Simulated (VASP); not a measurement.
# LiGdSe2 (R-3m) in VASP: single point with LDA+U

Aim: the single point of LiGdSe2 with LDA+U.

Everything below comes from runs of VASP 6.6.1. Logs are shortened: lines on timing, memory, paths and dates and some standing lists are left out, and cuts for length are marked.

## Step 1: The cell of the first run

The structure is trigonal, space group R-3m (No. 166). Conventional cell: a = 4.268 Å, b = 4.268 Å, c = 20.164 Å, α = 90.00°, β = 90.00°, γ = 120.00°. Li (site symmetry -3m) has 6 Se at 2.96 Å within 3.9 Å. Gd (site symmetry -3m) has 6 Se at 3.00 Å within 4.0 Å. Within 3.9 Å of Se (site symmetry 3m) lie 3 Li at 2.96 Å and 3 Gd at 3.00 Å.

## Step 2: Single point, LDA+U, collinear spin, antiferromagnetic start

Contents of INCAR:

```
SYSTEM = LiGdSe2
PREC = Accurate ; ENCUT = 520
EDIFF = 1E-6 ; ISMEAR = -1
SIGMA = 0.05 ; LREAL = .False.
LASPH = .True. ; NELM = 150
ALGO = Normal ; ISIF = 2
LWAVE = .False. ; LCHARG = .True.
ISPIN = 2 ; MAGMOM = 0 0 7.73 -7.73 0.02 -0.02 -0.02 0.02
LORBIT = 11 ; LMAXMIX = 6
LDAU = .True. ; LDAUTYPE = 2
LDAUL = -1 3 -1 ; LDAUU = 0 6 0
LDAUJ = 0 0 0 ; LDAUPRINT = 1
GGA = CA ; LVHAR = .True.
NBANDS = 47 ; KPAR = 4
```

Contents of KPOINTS:

```
Automatic mesh
0
Gamma
  8 8 4
  0 0 0
```

Contents of POSCAR:

```
LiGdSe2
1.0
    2.1338098800      1.2319557100      6.7213059000
   -2.1338098800      1.2319557100      6.7213059000
    0.0000000000     -4.9278228200     13.4426118000
Li Gd Se
2 2 4
Direct
    0.5000000000      0.5000000000      0.2500000000
    0.5000000000      0.5000000000      0.7500000000
    0.0000000000      0.0000000000      0.0000000000
    0.0000000000      0.0000000000      0.5000000000
    0.7516470200      0.7516470200      0.3758235100
    0.7516470200      0.7516470200      0.8758235100
    0.2483529800      0.2483529800      0.1241764900
    0.2483529800      0.2483529800      0.6241764900
```

Potentials or basis: VASP PAW PBE potentials, release 64 (Li_sv, Gd, Se).

Started as:

```sh
> cat potpaw_PBE.64/Li_sv/POTCAR potpaw_PBE.64/Gd/POTCAR potpaw_PBE.64/Se/POTCAR > POTCAR
> mpirun -np 4 vasp_std > vasp.out
```

OUTCAR:

```text
SYSTEM = LiGdSe2
   PREC = Accurate
   ENCUT = 520
   EDIFF = 1E-6
   ISMEAR = -1
   LREAL = .False.
   LASPH = .True.
   NELM = 150
   ISIF = 2
   ISPIN = 2
   LORBIT = 11
   GGA = CA

 ion  position               nearest neighbor table
   1  0.500  0.500  0.250-
   2  0.500  0.500  0.750-
   3  0.000  0.000  0.000-   5 3.00   8 3.00   7 3.00   7 3.00   6 3.00   6 3.00
   4  0.000  0.000  0.500-   7 3.00   6 3.00   5 3.00   5 3.00   8 3.00   8 3.00
   5  0.752  0.752  0.376-   3 3.00   4 3.00   4 3.00
   6  0.752  0.752  0.876-   4 3.00   3 3.00   3 3.00
   7  0.248  0.248  0.124-   4 3.00   3 3.00   3 3.00
   8  0.248  0.248  0.624-   3 3.00   4 3.00   4 3.00

  LATTYP: Found a base centered monoclinic cell.
 ALAT       =    13.6665530216
 B/A-ratio  =     0.3122674571
 C/A-ratio  =     0.5408631005
 COS(beta)  =    -0.1802877006

  Lattice vectors:

 A1 = (   2.1338098800,   1.2319557100,   6.7213059000)
 A2 = (  -2.1338098800,   1.2319557100,   6.7213059000)
 A3 = (   0.0000000000,  -7.3917342400,  -0.0000000000)

Analysis of symmetry for initial positions (statically):
=====================================================================
 Subroutine PRICEL returns following result:

  LATTYP: Found a trigonal (rhomboedric) cell.
 ALAT       =     7.1586879019
 COS(alpha) =     0.8223052567
[... 12 lines left out ...]
 Subroutine GETGRP returns: Found  4 space group operations
 (whereof  4 operations were pure point group operations)
 out of a pool of  4 trial point group operations.

The static configuration has the point symmetry C_2h.

Analysis of symmetry for dynamics (positions and initial velocities):
=====================================================================
 Subroutine PRICEL returns following result:

  LATTYP: Found a trigonal (rhomboedric) cell.
 ALAT       =     7.1586879019
 COS(alpha) =     0.8223052567
[... 12 lines left out ...]
 Subroutine GETGRP returns: Found  4 space group operations
 (whereof  4 operations were pure point group operations)
 out of a pool of  4 trial point group operations.

The dynamic configuration has the point symmetry C_2h.

Analysis of structural, dynamic, and magnetic symmetry:
=====================================================================
 Subroutine PRICEL returns following result:

  LATTYP: Found a trigonal (rhomboedric) cell.
 ALAT       =     7.1586879019
 COS(alpha) =     0.8223052567
[... 12 lines left out ...]
 Subroutine GETGRP returns: Found  4 space group operations
[... 218 lines left out ...]
 -0.0000  0.0071  0.0000 -0.0000  0.0020  0.0000  0.0000
 -0.0000  0.0000  0.0033  0.0000  0.0000  0.0019  0.0000
 -0.0048 -0.0000  0.0000  0.0043 -0.0000  0.0000 -0.0000
  0.0000  0.0020  0.0000 -0.0000  0.0032  0.0000  0.0000
 -0.0000  0.0000  0.0019  0.0000  0.0000  0.0070  0.0000
  0.0000  0.0000  0.0000 -0.0000  0.0000  0.0000  0.0027

spin component  2

  0.9915  0.0000  0.0000 -0.0008  0.0000 -0.0000  0.0000
  0.0000  0.9918  0.0000  0.0000  0.0003 -0.0000  0.0000
  0.0000  0.0000  0.9911 -0.0000  0.0000  0.0003 -0.0000
 -0.0008  0.0000 -0.0000  0.9913  0.0000  0.0000 -0.0000
  0.0000  0.0003  0.0000  0.0000  0.9911 -0.0000 -0.0000
 -0.0000 -0.0000  0.0003  0.0000 -0.0000  0.9918 -0.0000
  0.0000  0.0000 -0.0000 -0.0000 -0.0000 -0.0000  0.9910

 occupancies and eigenvectors

  o =  0.0001  v =  0.6558 -0.0000  0.0009  0.7549  0.0000 -0.0003  0.0000  0.0000  0.0000  0.0000  0.0000  0.0000  0.0000  0.0000      0.0000  0.0000  0.0000  0.0000  0.0000  0.0000  0.0000  0.0000  0.0000  0.0000  0.0000  0.0000  0.0000  0.0000
  o =  0.0024  v = -0.0000  0.3903 -0.0000 -0.0000 -0.9207  0.0000 -0.0025  0.0000  0.0000  0.0000  0.0000  0.0000  0.0000  0.0000      0.0000  0.0000  0.0000  0.0000  0.0000  0.0000  0.0000  0.0000  0.0000  0.0000  0.0000  0.0000  0.0000  0.0000
  o =  0.0024  v =  0.0016  0.0000  0.9215 -0.0026 -0.0000 -0.3883 -0.0000  0.0000  0.0000  0.0000  0.0000  0.0000  0.0000  0.0000      0.0000  0.0000  0.0000  0.0000  0.0000  0.0000  0.0000  0.0000  0.0000  0.0000  0.0000  0.0000  0.0000  0.0000
  o =  0.0027  v = -0.0000 -0.0011  0.0000  0.0000 -0.0032 -0.0000  1.0000  0.0000  0.0000  0.0000  0.0000  0.0000  0.0000  0.0000      0.0000  0.0000  0.0000  0.0000  0.0000  0.0000  0.0000  0.0000  0.0000  0.0000  0.0000  0.0000  0.0000  0.0000
  o =  0.0079  v = -0.0058 -0.0000 -0.3883  0.0051 -0.0000 -0.9215 -0.0000  0.0000  0.0000  0.0000  0.0000  0.0000  0.0000  0.0000      0.0000  0.0000  0.0000  0.0000  0.0000  0.0000  0.0000  0.0000  0.0000  0.0000  0.0000  0.0000  0.0000  0.0000
  o =  0.0079  v =  0.0000 -0.9207  0.0000  0.0000 -0.3903  0.0000 -0.0023  0.0000  0.0000  0.0000  0.0000  0.0000  0.0000  0.0000      0.0000  0.0000  0.0000  0.0000  0.0000  0.0000  0.0000  0.0000  0.0000  0.0000  0.0000  0.0000  0.0000  0.0000
  o =  0.0098  v = -0.7549  0.0000  0.0057  0.6558  0.0000  0.0060 -0.0000  0.0000  0.0000  0.0000  0.0000  0.0000  0.0000  0.0000      0.0000  0.0000  0.0000  0.0000  0.0000  0.0000  0.0000  0.0000  0.0000  0.0000  0.0000  0.0000  0.0000  0.0000
  o =  0.9906  v =  0.0000  0.0000  0.0000  0.0000  0.0000  0.0000  0.0000 -0.6615 -0.0000  0.0014 -0.7499  0.0000 -0.0021  0.0000      0.0000  0.0000  0.0000  0.0000  0.0000  0.0000  0.0000  0.0000  0.0000  0.0000  0.0000  0.0000  0.0000  0.0000
  o =  0.9910  v =  0.0000  0.0000  0.0000  0.0000  0.0000  0.0000  0.0000  0.0000 -0.1213 -0.0000 -0.0000  0.3380  0.0000  0.9333      0.0000  0.0000  0.0000  0.0000  0.0000  0.0000  0.0000  0.0000  0.0000  0.0000  0.0000  0.0000  0.0000  0.0000
  o =  0.9910  v =  0.0000  0.0000  0.0000  0.0000  0.0000  0.0000  0.0000 -0.0044 -0.0000  0.9376  0.0066  0.0000 -0.3477  0.0000      0.0000  0.0000  0.0000  0.0000  0.0000  0.0000  0.0000  0.0000  0.0000  0.0000  0.0000  0.0000  0.0000  0.0000
  o =  0.9910  v =  0.0000  0.0000  0.0000  0.0000  0.0000  0.0000  0.0000  0.0000 -0.3169  0.0000  0.0000  0.8779 -0.0000 -0.3591      0.0000  0.0000  0.0000  0.0000  0.0000  0.0000  0.0000  0.0000  0.0000  0.0000  0.0000  0.0000  0.0000  0.0000
  o =  0.9919  v =  0.0000  0.0000  0.0000  0.0000  0.0000  0.0000  0.0000  0.0000 -0.9407 -0.0000 -0.0000 -0.3393 -0.0000  0.0006      0.0000  0.0000  0.0000  0.0000  0.0000  0.0000  0.0000  0.0000  0.0000  0.0000  0.0000  0.0000  0.0000  0.0000
  o =  0.9919  v =  0.0000  0.0000  0.0000  0.0000  0.0000  0.0000  0.0000  0.0065 -0.0000  0.3478 -0.0078 -0.0000  0.9375  0.0000      0.0000  0.0000  0.0000  0.0000  0.0000  0.0000  0.0000  0.0000  0.0000  0.0000  0.0000  0.0000  0.0000  0.0000
  o =  0.9923  v =  0.0000  0.0000  0.0000  0.0000  0.0000  0.0000  0.0000 -0.7499 -0.0000 -0.0037  0.6614 -0.0000  0.0120 -0.0000      0.0000  0.0000  0.0000  0.0000  0.0000  0.0000  0.0000  0.0000  0.0000  0.0000  0.0000  0.0000  0.0000  0.0000

 number of electron      66.0000002 magnetization      -0.0000000

 Free energy of the ion-electron system (eV)
  ---------------------------------------------------
  ext. energy  EPLUGINS =         0.00000000
  ---------------------------------------------------
  free energy    TOTEN  =       -56.11768449 eV

  energy without entropy =      -56.11768447  energy(sigma->0) =      -56.11768448

 E-fermi :   2.0920     XC(G=0):  -9.1292

 val. band max:        1.3357298457   @ k =   0.0000   0.0000   0.0000
 cond. band min:       2.8510131078   @ k =   0.5000   0.5000   0.0000
 fundamental gap:      1.5152832621
 Fermi energy:         2.0920440574

 spin component 1

 k-point     1 :       0.0000    0.0000    0.0000
  band No.  band energies     occupation
      1     -43.4485      1.00000
      2     -43.3523      1.00000
      3     -43.3521      1.00000
      4     -40.5537      1.00000
      5     -20.9309      1.00000
      6     -20.9151      1.00000
[... 2297 lines left out ...]
     44       4.9930      0.00000
     45       5.0466      0.00000

 [... further k-points ...]

 [bands above 45 left out]

------------------------ aborting loop because EDIFF is reached ----------------------------------------

  FORCE on cell =-STRESS in cart. coord.  units (eV):
  Direction    XX          YY          ZZ          XY          YZ          ZX
  --------------------------------------------------------------------------------------
  -------------------------------------------------------------------------------------
  Total      -10.7244322    -10.7108914     -9.6734826      0.0000000      0.0052972      0.0000000
  in kB      -81.0399503    -80.9376283    -73.0983740      0.0000000      0.0400283      0.0000000
  external PRESSURE =     -78.3586509 kB  Pullay stress =       0.0000000 kB

 VOLUME and BASIS-vectors are now :
 -----------------------------------------------------------------------------
  energy-cutoff  :      520.00
  volume of cell :      212.02
      direct lattice vectors                 reciprocal lattice vectors
     2.133809880  1.231955710  6.721305900     0.234322657  0.135286249  0.049593537
    -2.133809880  1.231955710  6.721305900    -0.234322657  0.135286249  0.049593537
     0.000000000 -4.927822820 13.442611800     0.000000000 -0.135286249  0.024796769

 POSITION                                       TOTAL-FORCE (eV/Angst)
 -----------------------------------------------------------------------------------
      0.00000      0.00000     10.08196         0.000000      0.000000     -0.000000
      0.00000     -2.46391     16.80326         0.000000      0.000000     -0.000000
      0.00000      0.00000      0.00000         0.000000      0.000000     -0.000000
      0.00000     -2.46391      6.72131         0.000000      0.000000     -0.000000
      0.00000      0.00000     15.15615         0.000000      0.000831     -0.725060
      0.00000     -2.46391     21.87745         0.000000      0.000831     -0.725060
      0.00000      0.00000      5.00777         0.000000     -0.000831      0.725060
      0.00000     -2.46391     11.72907         0.000000     -0.000831      0.725060
 -----------------------------------------------------------------------------------
    total drift:                               -0.000000      0.000000     -0.000000

  FREE ENERGIE OF THE ION-ELECTRON SYSTEM (eV)
  ---------------------------------------------------
  free  energy   TOTEN  =       -56.1176844851 eV

  energy  without entropy=      -56.1176844722  energy(sigma->0) =      -56.11768448

 total charge

# of ion       s       p       d       f       tot
--------------------------------------------------
    1        2.002   0.034   0.000   0.000   2.036
    2        2.002   0.034   0.000   0.000   2.036
    3        2.024   5.586   0.444   6.967  15.020
    4        2.024   5.586   0.444   6.967  15.020
    5        1.446   2.395   0.008   0.000   3.850
    6        1.446   2.395   0.008   0.000   3.850
    7        1.446   2.395   0.008   0.000   3.850
    8        1.446   2.395   0.008   0.000   3.850
--------------------------------------------------
tot         13.837  20.822   0.920  13.934  49.513

 magnetization (x)

# of ion       s       p       d       f       tot
--------------------------------------------------
    1        0.000   0.000   0.000   0.000   0.000
    2        0.000   0.000   0.000   0.000   0.000
    3       -0.001  -0.064   0.056   6.902   6.893
    4        0.001   0.064  -0.056  -6.902  -6.893
    5        0.000   0.010  -0.000   0.000   0.010
    6       -0.000  -0.010   0.000   0.000  -0.010
    7       -0.000  -0.010   0.000   0.000  -0.010
    8        0.000   0.010  -0.000   0.000   0.010
--------------------------------------------------
tot          0.000   0.000   0.000   0.000   0.000
```

Wall time 27 min (4 MPI ranks of AMD EPYC 9R45 (Zen 5), shared host); peak memory 1.5 GiB.

Results:

* Free energy: -56.1177 eV
* Largest force: 0.725 eV/Å
* Band gap on the k mesh: 1.52 eV
* Net moment: 0.00 μB per cell
* Site moments: Li +0.00; Gd +6.89, -6.89; Se +0.01, -0.01 (each value once) μB
* Valence electrons inside the program's atomic spheres: Li 2.04; Gd 15.02; Se 3.85

Forces in eV/Å, atoms in the order of the input:
```
Li   0.000  0.000  0.000
Li   0.000  0.000  0.000
Gd   0.000  0.000  0.000
Gd   0.000  0.000  0.000
Se   0.000  0.001 -0.725
Se   0.000  0.001 -0.725
Se   0.000 -0.001  0.725
Se   0.000 -0.001  0.725
```

Levels at points of the mesh, in eV from the valence-band top:
Spin up:
```tsv
k point	band 31	band 32	band 33	band 34	band 35	band 36
(0.00, 0.00, 0.00)	-0.18	-0.18	0.00	1.98	2.65	2.69
(0.50, 0.00, 0.00)	-1.07	-0.93	-0.67	1.54	2.03	3.08
(0.50, 0.50, 0.00)	-0.93	-0.31	-0.31	1.52	2.47	2.69
(0.00, 0.00, 0.50)	-0.59	-0.54	-0.51	2.06	2.61	2.92
(0.50, 0.00, 0.50)	-1.09	-1.00	-0.98	2.50	2.60	3.10
(0.50, 0.50, 0.50)	-0.77	-0.67	-0.65	1.83	2.35	2.83
```
Spin down:
| k point | band 29 | band 30 | band 31 | band 32 | band 33 | band 34 | band 35 | band 36 | band 37 | band 38 |
| --- | --- | --- | --- | --- | --- | --- | --- | --- | --- | --- |
| (0.00, 0.00, 0.00) | -1.10 | -0.67 | -0.18 | -0.18 | 0.00 | 1.98 | 2.65 | 2.69 | 2.76 | 3.08 |
| (0.50, 0.00, 0.00) | -1.15 | -1.14 | -1.07 | -0.93 | -0.67 | 1.54 | 2.03 | 3.08 | 3.14 | 3.16 |
| (0.50, 0.50, 0.00) | -1.14 | -1.11 | -0.93 | -0.31 | -0.31 | 1.52 | 2.47 | 2.69 | 2.77 | 3.09 |
| (0.00, 0.00, 0.50) | -1.48 | -0.61 | -0.59 | -0.54 | -0.51 | 2.06 | 2.61 | 2.92 | 2.93 | 3.10 |
| (0.50, 0.00, 0.50) | -1.72 | -1.11 | -1.09 | -1.00 | -0.98 | 2.50 | 2.60 | 3.10 | 3.14 | 3.16 |
| (0.50, 0.50, 0.50) | -1.28 | -0.85 | -0.77 | -0.67 | -0.65 | 1.83 | 2.35 | 2.83 | 2.92 | 3.09 |

Eigenvalues of the final occupation matrices:
| site | spin | trace | eigenvalues |
| --- | --- | --- | --- |
| site 3 f | 1 | 6.94 | 0.99 0.99 0.99 0.99 0.99 0.99 0.99 |
| site 3 f | 2 | 0.03 | 0.00 0.00 0.00 0.00 0.01 0.01 0.01 |
| site 4 f | 1 | 0.03 | 0.00 0.00 0.00 0.00 0.01 0.01 0.01 |
| site 4 f | 2 | 6.94 | 0.99 0.99 0.99 0.99 0.99 0.99 0.99 |

Caveat: the cutoff is under 1.25 times the usual one of these potentials, so pressure, stress and relaxed cells hold a basis-set (Pulay) error; the PAW data sets were made with another functional, which shifts forces and pressure a little; spin-orbit coupling is left out, which moves the levels of the heavy elements. A k mesh can miss the band edges.
